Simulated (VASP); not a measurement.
# LaAg: the relaxed cell at several levels

Aim: relax LaAg at several levels and hold each cell against experiment. The levels: PBEsol, LDA, PBE, r2SCAN and PBEsol + D3(BJ). LASPH is on for some levels and off for others; the table marks which. The start is a cell from a database of measured crystal structures.

Main program and level: VASP 6.6.1; PBEsol; plane waves and PAW (La, Ag), in the first sound run; inputs show where later runs differ.

### 1. Starting point

Before any relaxation, the start is as follows. It takes space group Pm-3m (No. 221, cubic). The conventional cell has a = 3.760 Å, b = 3.760 Å, c = 3.760 Å, α = 90.00°, β = 90.00°, γ = 90.00°. Nearest to La lie 8 Ag at 3.26 Å. Nearest to Ag lie 8 La at 3.26 Å. Farther neighbours are not listed.

### 2. Relaxation with PBEsol

Properties are meant for the cell that this level of theory prefers, so cell and atoms are relaxed first (ISIF = 3) until forces and stress are small; EDIFFG sets the threshold. PBEsol restores the gradient expansion of exchange and is tuned for the cells of solids.

INCAR

```
SYSTEM = LaAg
PREC = Accurate
ENCUT = 520
EDIFF = 1E-06
NELM = 100
ISMEAR = -1
SIGMA = 0.05
LREAL = .FALSE.
ALGO = Normal
GGA = PS
NBANDS = 17
LORBIT = 11
LWAVE = .FALSE.
LCHARG = .FALSE.
KPAR = 2
IBRION = 2
NSW = 60
ISIF = 3
EDIFFG = -0.01
```

POSCAR

```
LaAg
1.0
    3.7600000000      0.0000000000      0.0000000000
    0.0000000000      3.7600000000      0.0000000000
    0.0000000000      0.0000000000      3.7600000000
La Ag
1 1
Direct
    0.5000000000      0.5000000000      0.5000000000
    0.0000000000      0.0000000000      0.0000000000
```

KPOINTS

```
Automatic mesh
0
Gamma
7 7 7
0 0 0
```

PAW data sets: La and Ag (PBE family, release 64).

The run is started by

```bash
$ mpirun -np 2 vasp_std
```

Log:

```text
[banner, memory and clock lines left out]
running    2 mpi-ranks, on    1 nodes
 distrk:  each k-point on    1 cores,    2 groups
 distr:  one band on    1 cores,    1 groups

 POSCAR found type information on POSCAR LaAg
 POSCAR found :  2 types and       2 ions
|                                                                             |
|               ----> ADVICE to this user running VASP <----                  |
|                                                                             |
|     You enforced a specific xc type in the INCAR file but a different       |
|     [... a line on the potential file left out ...]
|     I HOPE YOU KNOW WHAT YOU ARE DOING!                                     |
|                                                                             |

 LDA part: xc-table for (Slater+PW92), standard interpolation
 POSCAR, INCAR and KPOINTS ok, starting setup
 FFT: planning ... GRIDC
 FFT: planning ... GRID_SOFT
 FFT: planning ... GRID
 WAVECAR not read
 entering main loop
       N       E                     dE             d eps       ncg     rms          rms(c)
DAV:   1     0.167872501253E+03    0.16787E+03   -0.90640E+03   720   0.185E+03
DAV:   2     0.152990346163E+02   -0.15257E+03   -0.14596E+03   817   0.260E+02
DAV:   3    -0.857030969816E+01   -0.23869E+02   -0.22766E+02  1072   0.113E+02
DAV:   4    -0.100633176464E+02   -0.14930E+01   -0.14718E+01  1229   0.307E+01
DAV:   5    -0.101209666255E+02   -0.57649E-01   -0.57541E-01   931   0.454E+00    0.706E+00
DAV:   6    -0.928937255210E+01    0.83159E+00   -0.12049E+01  1087   0.278E+01    0.452E+00
DAV:   7    -0.912320571325E+01    0.16617E+00   -0.11351E+00  1038   0.862E+00    0.139E+00
DAV:   8    -0.910461840917E+01    0.18587E-01   -0.17959E-01  1183   0.289E+00    0.553E-01
DAV:   9    -0.909953159887E+01    0.50868E-02   -0.20750E-02  1035   0.120E+00    0.136E-01
DAV:  10    -0.909932070138E+01    0.21090E-03   -0.19620E-03  1240   0.373E-01    0.210E-02
DAV:  11    -0.909933394497E+01   -0.13244E-04   -0.87221E-05  1068   0.592E-02    0.163E-02
DAV:  12    -0.909934480074E+01   -0.10856E-04   -0.58137E-05  1048   0.555E-02    0.106E-02
DAV:  13    -0.909934513942E+01   -0.33868E-06   -0.15969E-05  1167   0.327E-02    0.432E-03
DAV:  14    -0.909934601957E+01   -0.88015E-06   -0.64371E-06   952   0.166E-02
   1 F= -.90993460E+01 E0= -.90888935E+01  d E =-.909935E+01
 curvature:   0.00 expect dE= 0.000E+00 dE for cont linesearch  0.000E+00
 trial: gam= 0.00000 g(F)=  0.000E+00 g(S)=  0.210E-02 ort = 0.000E+00 (trialstep = 0.100E+01)
 search vector abs. value=  0.210E-02
 bond charge predicted
       N       E                     dE             d eps       ncg     rms          rms(c)
DAV:   1    -0.913632102489E+01   -0.36976E-01   -0.75776E-01   960   0.786E+00    0.124E+00
DAV:   2    -0.910291035180E+01    0.33411E-01   -0.16806E-01   977   0.384E+00    0.426E-01
DAV:   3    -0.910022365845E+01    0.26867E-02   -0.11080E-02  1156   0.109E+00    0.186E-01
DAV:   4    -0.909976981892E+01    0.45384E-03   -0.30229E-03  1089   0.407E-01    0.660E-02
DAV:   5    -0.909978826013E+01   -0.18441E-04   -0.37562E-04  1248   0.172E-01    0.491E-02
DAV:   6    -0.909981394099E+01   -0.25681E-04   -0.14455E-04  1144   0.944E-02    0.208E-02
DAV:   7    -0.909981996556E+01   -0.60246E-05   -0.81095E-05  1186   0.712E-02    0.604E-03
DAV:   8    -0.909982171758E+01   -0.17520E-05   -0.81041E-06  1239   0.213E-02    0.227E-03
DAV:   9    -0.909982203509E+01   -0.31751E-06   -0.24170E-06   804   0.989E-03
   2 F= -.90998220E+01 E0= -.90895044E+01  d E =-.476016E-03
 trial-energy change:   -0.000476  1 .order   -0.000564   -0.002098    0.000970
 step:   0.6444(harm=  0.6838)  dis= 0.00000  next Energy=    -9.099998 (dE=-0.652E-03)
 bond charge predicted
       N       E                     dE             d eps       ncg     rms          rms(c)
DAV:   1    -0.910455546352E+01   -0.47337E-02   -0.96094E-02   953   0.280E+00    0.445E-01
DAV:   2    -0.910035865900E+01    0.41968E-02   -0.20026E-02  1002   0.132E+00    0.151E-01
DAV:   3    -0.910003789680E+01    0.32076E-03   -0.12679E-03  1130   0.341E-01    0.701E-02
DAV:   4    -0.909998307518E+01    0.54822E-04   -0.28585E-04  1136   0.124E-01    0.281E-02
DAV:   5    -0.909998286546E+01    0.20972E-06   -0.48285E-05  1206   0.591E-02    0.114E-02
DAV:   6    -0.909998306741E+01   -0.20196E-06   -0.18113E-05  1245   0.361E-02    0.632E-03
DAV:   7    -0.909998261334E+01    0.45407E-06   -0.65164E-06  1042   0.202E-02
   3 F= -.90999826E+01 E0= -.90896205E+01  d E =-.636594E-03
 curvature:  -0.34 expect dE=-0.129E-05 dE for cont linesearch -0.129E-05
 trial: gam=-0.04095 g(F)=  0.214E-66 g(S)=  0.384E-05 ort = 0.898E-04 (trialstep = 0.929E+00)
 search vector abs. value=  0.713E-08
 reached required accuracy - stopping structural energy minimisation
```

Elapsed: 15 s, on 2 MPI ranks of Intel Xeon Platinum 8488C (Sapphire Rapids), shared host; peak memory 0.33 GiB.

The logs omit lines about the potential files and the build; timing stands in the text.

OUTCAR, selected parts (step 2):

```text
ion  position               nearest neighbor table
   1  0.500  0.500  0.500-   2 3.26   2 3.26   2 3.26   2 3.26   2 3.26   2 3.26   2 3.26   2 3.26

  LATTYP: Found a simple cubic cell.
 ALAT       =     3.7600000000

 Subroutine GETGRP returns: Found 48 space group operations
 (whereof 48 operations were pure point group operations)

The static configuration has the point symmetry O_h .

 Found     20 irreducible k-points:

   k-points           NKPTS =     20   k-points in BZ     NKDIM =     20   number of bands    NBANDS=     17

   dimension x,y,z NGX =    28 NGY =   28 NGZ =   28
   dimension x,y,z NGXF=    56 NGYF=   56 NGZF=   56

   ENCUT  =  520.0 eV  38.22 Ry    6.18 a.u.   6.99  6.99  6.99*2*pi/ulx,y,z

   NELECT =      22.0000    total number of electrons

 k-points in reciprocal lattice and weights: Automatic mesh
   0.00000000  0.00000000  0.00000000       0.003
   0.14285714  0.00000000  0.00000000       0.017
   0.28571429  0.00000000  0.00000000       0.017
   0.42857143  0.00000000  0.00000000       0.017
   0.14285714  0.14285714  0.00000000       0.035
   0.28571429  0.14285714  0.00000000       0.070
   0.42857143  0.14285714  0.00000000       0.070
   0.28571429  0.28571429  0.00000000       0.035
   0.42857143  0.28571429  0.00000000       0.070
[...]
0.42857143  0.42857143  0.28571429       0.070
   0.42857143  0.42857143  0.42857143       0.023

 average (electrostatic) potential at core
       1 -95.9603       2 -71.1060

 E-fermi :   8.4156

 k-point     1 :       0.0000    0.0000    0.0000
  band No.  band energies     occupation
    ...
      6       2.9802      2.00000
      7       3.0436      2.00000
      8       3.6536      2.00000
      9       3.6536      2.00000
     10       3.6536      2.00000
     11       8.5416      0.14888
     12       8.5416      0.14888
     13      10.0939      0.00000
     14      10.0939      0.00000
     15      10.0940      0.00000
    ...

 k-point     2 :       0.1429    0.0000    0.0000
  band No.  band energies     occupation
    ...
      6       3.1155      2.00000
      7       3.3946      2.00000
      8       3.6494      2.00000
      9       3.6494      2.00000
     10       3.6638      2.00000
     11       8.4842      0.40461
     12       8.6924      0.00785
     13       9.9654      0.00000
     14      10.0790      0.00000
     15      10.0790      0.00000
    ...

 k-point     3 :       0.2857    0.0000    0.0000
  band No.  band energies     occupation
    ...
      8       3.6441      2.00000
      9       3.6869      2.00000
     10       4.3054      2.00000
     11       8.3470      1.59521
     12       8.4636      0.55351
     13       9.8546      0.00000
     14       9.9952      0.00000
     15       9.9952      0.00000
     16      10.0874      0.00000
     17      10.2155      0.00000

  Total       -0.0072842     -0.0072842     -0.0072842      0.0000000      0.0000000      0.0000000
  in kB       -0.2212988     -0.2212988     -0.2212988      0.0000000      0.0000000      0.0000000
  external PRESSURE =      -0.2212988 kB  Pullay stress =       0.0000000 kB

  energy-cutoff  :      520.00
  volume of cell :       52.74
      direct lattice vectors                 reciprocal lattice vectors
     3.750048486  0.000000000 -0.000000000     0.266663219  0.000000000 -0.000000000
     0.000000000  3.750048486  0.000000000    -0.000000000  0.266663219 -0.000000000
     0.000000000  0.000000000  3.750048486     0.000000000 -0.000000000  0.266663219

 POSITION                                       TOTAL-FORCE (eV/Angst)
 -----------------------------------------------------------------------------------
      1.87502      1.87502      1.87502         0.000000      0.000000      0.000000
      0.00000      0.00000      0.00000        -0.000000     -0.000000      0.000000
 -----------------------------------------------------------------------------------
    total drift:                               -0.000000      0.000000      0.000000

  FREE ENERGIE OF THE ION-ELECTRON SYSTEM (eV)
  ---------------------------------------------------
  free  energy   TOTEN  =        -9.0999826133 eV

  energy  without entropy=       -9.0792584650  energy(sigma->0) =       -9.08962054

 reached required accuracy - stopping structural energy minimisation

 total charge
# of ion       s       p       d       f       tot
--------------------------------------------------
    1        2.081   5.587   0.761   0.106   8.534
    2        0.574   0.272   9.059   0.000   9.904
--------------------------------------------------
tot          2.655   5.858   9.819   0.106  18.439

[... 3 further parts left out ...]
```

CONTCAR:

```
LaAg
   1.00000000000000
     3.7500484857360923    0.0000000000000000   -0.0000000000000000
     0.0000000000000000    3.7500484857360923    0.0000000000000000
     0.0000000000000000    0.0000000000000000    3.7500484857360923
  La              Ag
     1     1
Direct
     0.5000000000000000    0.5000000000000000    0.5000000000000000
     0.0000000000000000    0.0000000000000000    0.0000000000000000
```

The k-mesh is coarse for a metal. The PAW data sets were made with PBE, which is usual practice but a small mismatch for other functionals. The run keeps the 48 symmetry operations of its start, so it cannot find a distortion of lower symmetry.

The steps of the relaxation:

| step | energy less that of the first step (eV) | largest force (eV/Å) | pressure (GPa) | volume (Å³) |
| --- | --- | --- | --- | --- |
| 1 | 0.0000 | 0.0000 | -0.51 | 53.16 |
| 2 | -0.0005 | 0.0000 | 0.24 | 52.51 |
| 3 | -0.0006 | 0.0000 | -0.02 | 52.74 |

| conventional cell, symmetrised | before | after | change |
| --- | --- | --- | --- |
| a (Å) | 3.760 | 3.750 | -0.3 % |
| b (Å) | 3.760 | 3.750 | -0.3 % |
| c (Å) | 3.760 | 3.750 | -0.3 % |
| volume (Å³/atom) | 26.58 | 26.37 | -0.8 % |

The relaxed structure:

```cif
data_structure
_symmetry_space_group_name_H-M 'P 1'
_symmetry_Int_Tables_number 1
_cell_length_a 3.7500
_cell_length_b 3.7500
_cell_length_c 3.7500
_cell_angle_alpha 90.000
_cell_angle_beta 90.000
_cell_angle_gamma 90.000
_cell_volume 52.74
loop_
_atom_site_label
_atom_site_type_symbol
_atom_site_fract_x
_atom_site_fract_y
_atom_site_fract_z
_atom_site_occupancy
La1 La 0.50000 0.50000 0.50000 1
Ag2 Ag 0.00000 0.00000 0.00000 1
```

Numbers from this step:

* electrons: 22
* bands: 17
* irreducible k-points: 20
* symmetry operations: 48
* free energy (TOTEN): -9.100 eV
* energy at zero smearing: -9.090 eV
* Fermi energy: 8.416 eV
* pressure: -0.02213 GPa
* metallic: yes
* SCF cycles over all ionic steps: 30

It ends with forces that vanish by symmetry and a pressure of -0.02 GPa. The volume lies -0.8 % from that of the database's start, which holds the thermal and zero-point expansion of its experiment. The conventional cell has a = 3.750 Å.

(Continued in part 2 of 3.)

[Lines on the potential files, build, host, timing and source positions are cut from VASP's logs without a mark.]

[Logs are printed without paths, hosts, clocks, repeated set-up lines and the standing remarks that a program may print on its own settings, such as how far it seeks lower states.]

[Hosts, paths, dates, database ids (printed as entryN), source tags and the programs' standing remarks are cut or masked in the printed files.]

[A measured line is paired with the nearest computed mode of its activity, which favours agreement.]

[In band tables of VASP the shares of atoms and orbitals are scaled to a sum of 1 inside the atoms' spheres.]
